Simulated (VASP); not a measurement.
# Cs2KPbF6 (Fm-3m) in VASP: single point with r2SCAN

Aim: the single point of Cs2KPbF6 with r2SCAN.

Everything below comes from runs of VASP 6.6.1. Logs are shortened: lines on timing, memory, paths and dates and some standing lists are left out, and cuts for length are marked.

### Step 1. The cell of the first run

It takes space group Fm-3m (No. 225, cubic). The conventional cell has a = 9.525 Å, b = 9.525 Å, c = 9.525 Å, α = 90.00°, β = 90.00°, γ = 90.00°. K (site symmetry m-3m) has 6 F at 2.53 Å within 3.3 Å. Cs (site symmetry -43m) has 12 F at 3.37 Å and 4 K at 4.12 Å and 4 Pb at 4.12 Å within 4.4 Å. Pb (site symmetry m-3m) has 6 F at 2.23 Å within 3.0 Å. Within 3.0 Å of F (site symmetry 4mm) lie 1 Pb at 2.23 Å and 1 K at 2.53 Å.

### Step 2. Single point, r2SCAN

Input file POSCAR:

```
Cs2KPbF6
1.0
    0.0000000000      4.7625807198      4.7625807198
    4.7625807198      0.0000000000      4.7625807198
    4.7625807198      4.7625807198      0.0000000000
K Cs Pb F
1 2 1 6
Direct
    0.5000000000      0.5000000000      0.5000000000
    0.2500000000      0.2500000000      0.2500000000
    0.7500000000      0.7500000000      0.7500000000
    0.0000000000      0.0000000000      0.0000000000
    0.2344866985      0.7655133015      0.7655133015
    0.2344866985      0.7655133015      0.2344866985
    0.7655133015      0.2344866985      0.7655133015
    0.7655133015      0.7655133015      0.2344866985
    0.2344866985      0.2344866985      0.7655133015
    0.7655133015      0.2344866985      0.2344866985
```

Input file INCAR.step1:

```
SYSTEM = Cs2KPbF6
PREC = Accurate
ENCUT = 520
ISMEAR = 0
SIGMA = 0.1
LREAL = .False.
LASPH = .True.
NELM = 100
NBANDS = 52
GGA = PE
ALGO = Normal
EDIFF = 1E-4
LWAVE = .True.
LCHARG = .False.
```

Input file INCAR.step2:

```
SYSTEM = Cs2KPbF6
PREC = Accurate
ENCUT = 520
EDIFF = 1E-7
ISMEAR = 0
SIGMA = 0.1
LREAL = .False.
LASPH = .True.
NELM = 100
ALGO = Normal
ISIF = 2
LWAVE = .False.
LCHARG = .True.
METAGGA = R2SCAN
LMIXTAU = .True.
LELF = .True.
LVHAR = .True.
NBANDS = 52
ISTART = 1
```

Input file KPOINTS:

```
regular mesh
0
Gamma
  8 8 8
  0 0 0
```

Potentials or basis: VASP PAW PBE potentials, release 64 (K_sv, Cs_sv, Pb_d, F).

Launch:

```sh
cat potpaw_PBE.64/K_sv/POTCAR potpaw_PBE.64/Cs_sv/POTCAR potpaw_PBE.64/Pb_d/POTCAR potpaw_PBE.64/F/POTCAR > POTCAR
cp INCAR.step1 INCAR
mpirun -np 1 vasp_std > vasp.out
cp INCAR.step2 INCAR
mpirun -np 1 vasp_std > vasp.out
```

OUTCAR:

```text
SYSTEM = Cs2KPbF6
   PREC = Accurate
   ENCUT = 520
   EDIFF = 1E-7
   ISMEAR = 0
   LREAL = .False.
   LASPH = .True.
   NELM = 100
   ISIF = 2
   METAGGA = R2SCAN
   ISTART = 1

 ion  position               nearest neighbor table
   1  0.500  0.500  0.500-   5 2.53   6 2.53   7 2.53   8 2.53   9 2.53  10 2.53
   2  0.250  0.250  0.250-
   3  0.750  0.750  0.750-
   4  0.000  0.000  0.000-   5 2.23   6 2.23   7 2.23   8 2.23   9 2.23  10 2.23
   5  0.234  0.766  0.766-   4 2.23   1 2.53
   6  0.234  0.766  0.234-   4 2.23   1 2.53
   7  0.766  0.234  0.766-   4 2.23   1 2.53
   8  0.766  0.766  0.234-   4 2.23   1 2.53
   9  0.234  0.234  0.766-   4 2.23   1 2.53
  10  0.766  0.234  0.234-   4 2.23   1 2.53

  LATTYP: Found a face centered cubic cell.
 ALAT       =     9.5251614396

  Lattice vectors:

 A1 = (   0.0000000000,   4.7625807198,   4.7625807198)
 A2 = (   4.7625807198,   0.0000000000,   4.7625807198)
 A3 = (   4.7625807198,   4.7625807198,   0.0000000000)

Analysis of symmetry for initial positions (statically):
=====================================================================
 Subroutine PRICEL returns:
 Original cell was already a primitive cell.

 Routine SETGRP: Setting up the symmetry group for a
 face centered cubic supercell.

 Subroutine GETGRP returns: Found 48 space group operations
 (whereof 48 operations were pure point group operations)
 out of a pool of 48 trial point group operations.

The static configuration has the point symmetry O_h .

Analysis of symmetry for dynamics (positions and initial velocities):
=====================================================================
 Subroutine PRICEL returns:
 Original cell was already a primitive cell.

 Routine SETGRP: Setting up the symmetry group for a
 face centered cubic supercell.

 Subroutine GETGRP returns: Found 48 space group operations
 (whereof 48 operations were pure point group operations)
 out of a pool of 48 trial point group operations.

The dynamic configuration has the point symmetry O_h .

 Subroutine INISYM returns: Found 48 space group operations
 (whereof 48 operations are pure point group operations),
 and found     1 'primitive' translations

----------------------------------------------------------------------------------------

                                     Primitive cell

  volume of cell :     216.0514

  direct lattice vectors                    reciprocal lattice vectors
     0.000000000  4.762580720  4.762580720    -0.104985097  0.104985097  0.104985097
     4.762580720  0.000000000  4.762580720     0.104985097 -0.104985097  0.104985097
     4.762580720  4.762580720  0.000000000     0.104985097  0.104985097 -0.104985097

  length of vectors
     6.735306246  6.735306246  6.735306246     0.181839522  0.181839522  0.181839522

  position of ions in fractional coordinates (direct lattice)
     0.500000000  0.500000000  0.500000000
     0.250000000  0.250000000  0.250000000
     0.750000000  0.750000000  0.750000000
     0.000000000  0.000000000  0.000000000
     0.234486698  0.765513302  0.765513302
     0.234486698  0.765513302  0.234486698
     0.765513302  0.234486698  0.765513302
     0.765513302  0.765513302  0.234486698
     0.234486698  0.234486698  0.765513302
     0.765513302  0.234486698  0.234486698

  ion indices of the primitive-cell ions
   primitive index   ion index
                 1           1
                 2           2
                 3           3
                 4           4
                 5           5
                 6           6
                 7           7
                 8           8
                 9           9
                10          10

----------------------------------------------------------------------------------------

 KPOINTS: regular mesh

Automatic generation of k-mesh.
 Grid dimensions read from file:
 generate k-points for:    8    8    8

 Generating k-lattice:

  Cartesian coordinates                     Fractional coordinates (reciprocal lattice)
    -0.013123137  0.013123137  0.013123137     0.125000000  0.000000000  0.000000000
     0.013123137 -0.013123137  0.013123137     0.000000000  0.125000000  0.000000000
     0.013123137  0.013123137 -0.013123137     0.000000000  0.000000000  0.125000000

  Length of vectors
     0.022729940  0.022729940  0.022729940

  Shift w.r.t. Gamma in fractional coordinates (k-lattice)
     0.000000000  0.000000000  0.000000000

 Subroutine IBZKPT returns following result:
 ===========================================

 Found     29 irreducible k-points:

 Following reciprocal coordinates:
            Coordinates               Weight
  0.000000  0.000000  0.000000      1.000000
  0.125000  0.000000  0.000000      8.000000
  0.250000  0.000000  0.000000      8.000000
  0.375000  0.000000  0.000000      8.000000
  0.500000  0.000000  0.000000      4.000000
  0.125000  0.125000  0.000000      6.000000
[... 16 lines left out ...]
  0.500000  0.250000  0.125000     48.000000
 -0.375000  0.250000  0.125000     24.000000
 [... further k-points ...]
   k-points           NKPTS =     29   k-points in BZ     NKDIM =     29   number of bands    NBANDS=     52
   number of dos      NEDOS =    301   number of ions     NIONS =     10
   total plane-waves  NPLWV = 125000
   dimension x,y,z NGX =    50 NGY =   50 NGZ =   50
   dimension x,y,z NGXF=   100 NGYF=  100 NGZF=  100
   ions per type =               1   2   1   6
   NGX,Y,Z   is equivalent  to a cutoff of  12.34, 12.34, 12.34 a.u.
   NGXF,Y,Z  is equivalent  to a cutoff of  24.68, 24.68, 24.68 a.u.
 SYSTEM =  Cs2KPbF6
   PREC   = accura    normal or accurate (medium, high low for compatibility)
   ISTART =      1    job   : 0-new  1-cont  2-samecut
   ICHARG =      0    charge: 1-file 2-atom 10-const
   ISPIN  =      1    spin polarized calculation?
   LNONCOLLINEAR =      F non collinear calculations
   LSORBIT =      F    spin-orbit coupling
   LASPH  =      T    aspherical Exc in radial PAW
   ENCUT  =  520.0 eV  38.22 Ry    6.18 a.u.  12.52 12.52 12.52*2*pi/ulx,y,z
   NELM   =    100;   NELMIN=  2; NELMDL=  0     # of ELM steps
   EDIFF  = 0.1E-06   stopping-criterion for ELM
   LREAL  =      F    real-space projection
   EDIFFG = 0.1E-05   stopping-criterion for IOM
   NSW    =      0    number of steps for IOM
   IBRION =     -1    ionic relax: 0-MD 1-quasi-New 2-CG
   NFREE  =      0    steps in history (QN), initial steepest desc. (CG)
   ISIF   =      2    stress and relaxation
   ISYM   =      2    0-nonsym 1-usesym 2-fastsym
   POTIM  = 0.5000    time-step for ionic-motion
   TEBEG  =    0.0;   TEEND  =   0.0 temperature during run
   PSTRESS=    0.0 pullay stress
   NELECT =      83.0000    total number of electrons
   NUPDOWN=      -1.0000    fix difference up-down
   EMIN   =  10.00;   EMAX   =-10.00  energy-range for DOS
   EFERMI =   0.00;   METHOD = LEGACY
   ISMEAR =     0;   SIGMA  =   0.10  broadening in eV -4-tet -1-fermi 0-gaus
   EFERMI_NEDOS =   21; number of points for ismear=-14 and -15
   IALGO  =     38    algorithm
   IMIX   =      4    mixing-type and parameters
     AMIX     =   0.40;   BMIX     =  1.00
     AMIX_MAG =   1.60;   BMIX_MAG =  1.00
  volume/ion in A,a.u.               =      21.61       145.80
  Fermi-wavevector in a.u.,A,eV,Ry     =   1.190096  2.248955 19.270306  1.416328
  Thomas-Fermi vector in A             =   2.326188
   LORBIT       =      0    0 simple, 1 ext, 2 COOP (PROOUT), +10 PAW based schemes
   METAGGA = R2SCAN    functional components
   LHFCALC =     F    Hartree Fock is set to
   AEXX    =    0.0000 exact exchange contribution
   IVDW    =     0    specifies the selected vdW correction
   LEPSILON=     F    determine dielectric tensor
   LRPA    =     F    only Hartree local field effects (RPA)
 non-spin polarized calculation
 Gauss-broadening in eV      SIGMA  =   0.10
  energy-cutoff  :      520.00
  volume of cell :      216.05
 maximum number of plane-waves:      5849
   NGX = 25   NGY = 25   NGZ = 25

 number of electron      83.0000011 magnetization

 Free energy of the ion-electron system (eV)
  ---------------------------------------------------
  ext. energy  EPLUGINS =         0.00000000
  ---------------------------------------------------
  free energy    TOTEN  =      -157.95516169 eV

  energy without entropy =     -157.91158487  energy(sigma->0) =     -157.93337328

 E-fermi :   0.7598     XC(G=0):  -8.9906

 val. band max:        0.7571616437   @ k =   0.3750   0.1250   0.0000
 cond. band min:       0.7715161762   @ k =  -0.3750   0.3750   0.0000
 fundamental gap:      0.0143545325
 Fermi energy:         0.7597552595

 k-point     1 :       0.0000    0.0000    0.0000
  band No.  band energies     occupation
      1     -28.5959      2.00000
      2     -23.0958      2.00000
      3     -22.9520      2.00000
      4     -22.9520      2.00000
      5     -22.8956      2.00000
      6     -22.8956      2.00000
[... 44 lines left out ...]
     51       8.2864      0.00000
     52       9.8633      0.00000

 k-point     2 :       0.1250    0.0000    0.0000
  band No.  band energies     occupation
      1     -28.5959      2.00000
      2     -23.0968      2.00000
      3     -22.9557      2.00000
      4     -22.9557      2.00000
      5     -22.8937      2.00000
      6     -22.8920      2.00000
[... 44 lines left out ...]
     51       8.3403      0.00000
     52       9.4087      0.00000

 k-point     3 :       0.2500    0.0000    0.0000
  band No.  band energies     occupation
      1     -28.5958      2.00000
      2     -23.0986      2.00000
      3     -22.9630      2.00000
      4     -22.9630      2.00000
      5     -22.8888      2.00000
      6     -22.8844      2.00000
[... 44 lines left out ...]
     51       8.3921      0.00000
     52       8.8113      0.00000
[... 1046 lines left out ...]
 k-point    23 :       0.5000    0.2500    0.1250
  band No.  band energies     occupation
      1     -28.5956      2.00000
      2     -23.0932      2.00000
      3     -22.9691      2.00000
      4     -22.9592      2.00000
      5     -22.8952      2.00000
      6     -22.8827      2.00000
[... 44 lines left out ...]
     51       8.2563      0.00000
     52       8.3794      0.00000

 k-point    24 :      -0.3750    0.2500    0.1250
  band No.  band energies     occupation
      1     -28.5956      2.00000
      2     -23.0923      2.00000
      3     -22.9683      2.00000
      4     -22.9626      2.00000
      5     -22.8897      2.00000
      6     -22.8875      2.00000
[... 44 lines left out ...]
     51       8.2212      0.00000
     52       8.3402      0.00000

 [... further k-points ...]
[... 5 lines left out ...]
  --------------------------------------------------------------------------------------
  -------------------------------------------------------------------------------------
  Total        0.1469869      0.1469869      0.1469869      0.0000000      0.0000000      0.0000000
  in kB        1.0900141      1.0900141      1.0900141      0.0000000      0.0000000      0.0000000
  external PRESSURE =       1.0900141 kB  Pullay stress =       0.0000000 kB

 VOLUME and BASIS-vectors are now :
 -----------------------------------------------------------------------------
  energy-cutoff  :      520.00
  volume of cell :      216.05
      direct lattice vectors                 reciprocal lattice vectors
     0.000000000  4.762580720  4.762580720    -0.104985097  0.104985097  0.104985097
     4.762580720  0.000000000  4.762580720     0.104985097 -0.104985097  0.104985097
     4.762580720  4.762580720  0.000000000     0.104985097  0.104985097 -0.104985097

 POSITION                                       TOTAL-FORCE (eV/Angst)
 -----------------------------------------------------------------------------------
      4.76258      4.76258      4.76258         0.000000      0.000000     -0.000000
      2.38129      2.38129      2.38129         0.000000      0.000000     -0.000000
      7.14387      7.14387      7.14387        -0.000000      0.000000      0.000000
      0.00000      0.00000      0.00000         0.000000      0.000000      0.000000
      7.29164      4.76258      4.76258        -0.053988      0.000000      0.000000
      4.76258      2.23352      4.76258         0.000000      0.053988      0.000000
      4.76258      7.29164      4.76258         0.000000     -0.053988      0.000000
      4.76258      4.76258      7.29164         0.000000      0.000000     -0.053988
      4.76258      4.76258      2.23352         0.000000      0.000000      0.053988
      2.23352      4.76258      4.76258         0.053988      0.000000      0.000000
 -----------------------------------------------------------------------------------
    total drift:                                0.000000      0.000000      0.000000

  FREE ENERGIE OF THE ION-ELECTRON SYSTEM (eV)
  ---------------------------------------------------
  free  energy   TOTEN  =      -157.9551616888 eV

  energy  without entropy=     -157.9115848661  energy(sigma->0) =     -157.93337328
```

Wall time 40 min (1 thread of Intel Xeon 8259CL, shared host); peak memory 0.58 GiB.

Results:

```yaml
Free_energy: -157.9552 eV
Pressure: 0.1 GPa
Largest_force: 0.054 eV/Å
Band_gap_on_the_k_mesh: zero (an odd number of electrons rules out a gap without spin polarisation)
```

Forces on the atoms (eV/Å):
```
K    0.000  0.000  0.000
Cs   0.000  0.000  0.000
Cs   0.000  0.000  0.000
Pb   0.000  0.000  0.000
F   -0.054  0.000  0.000
F    0.000  0.054  0.000
F    0.000 -0.054  0.000
F    0.000  0.000 -0.054
F    0.000  0.000  0.054
F    0.054  0.000  0.000
```

Caveat: the PAW data sets were made with another functional, which shifts forces and pressure a little; spin-orbit coupling is left out, which moves the levels of the heavy elements; an odd number of electrons without spin polarisation forces a metal; a magnetic or distorted state may lie lower.
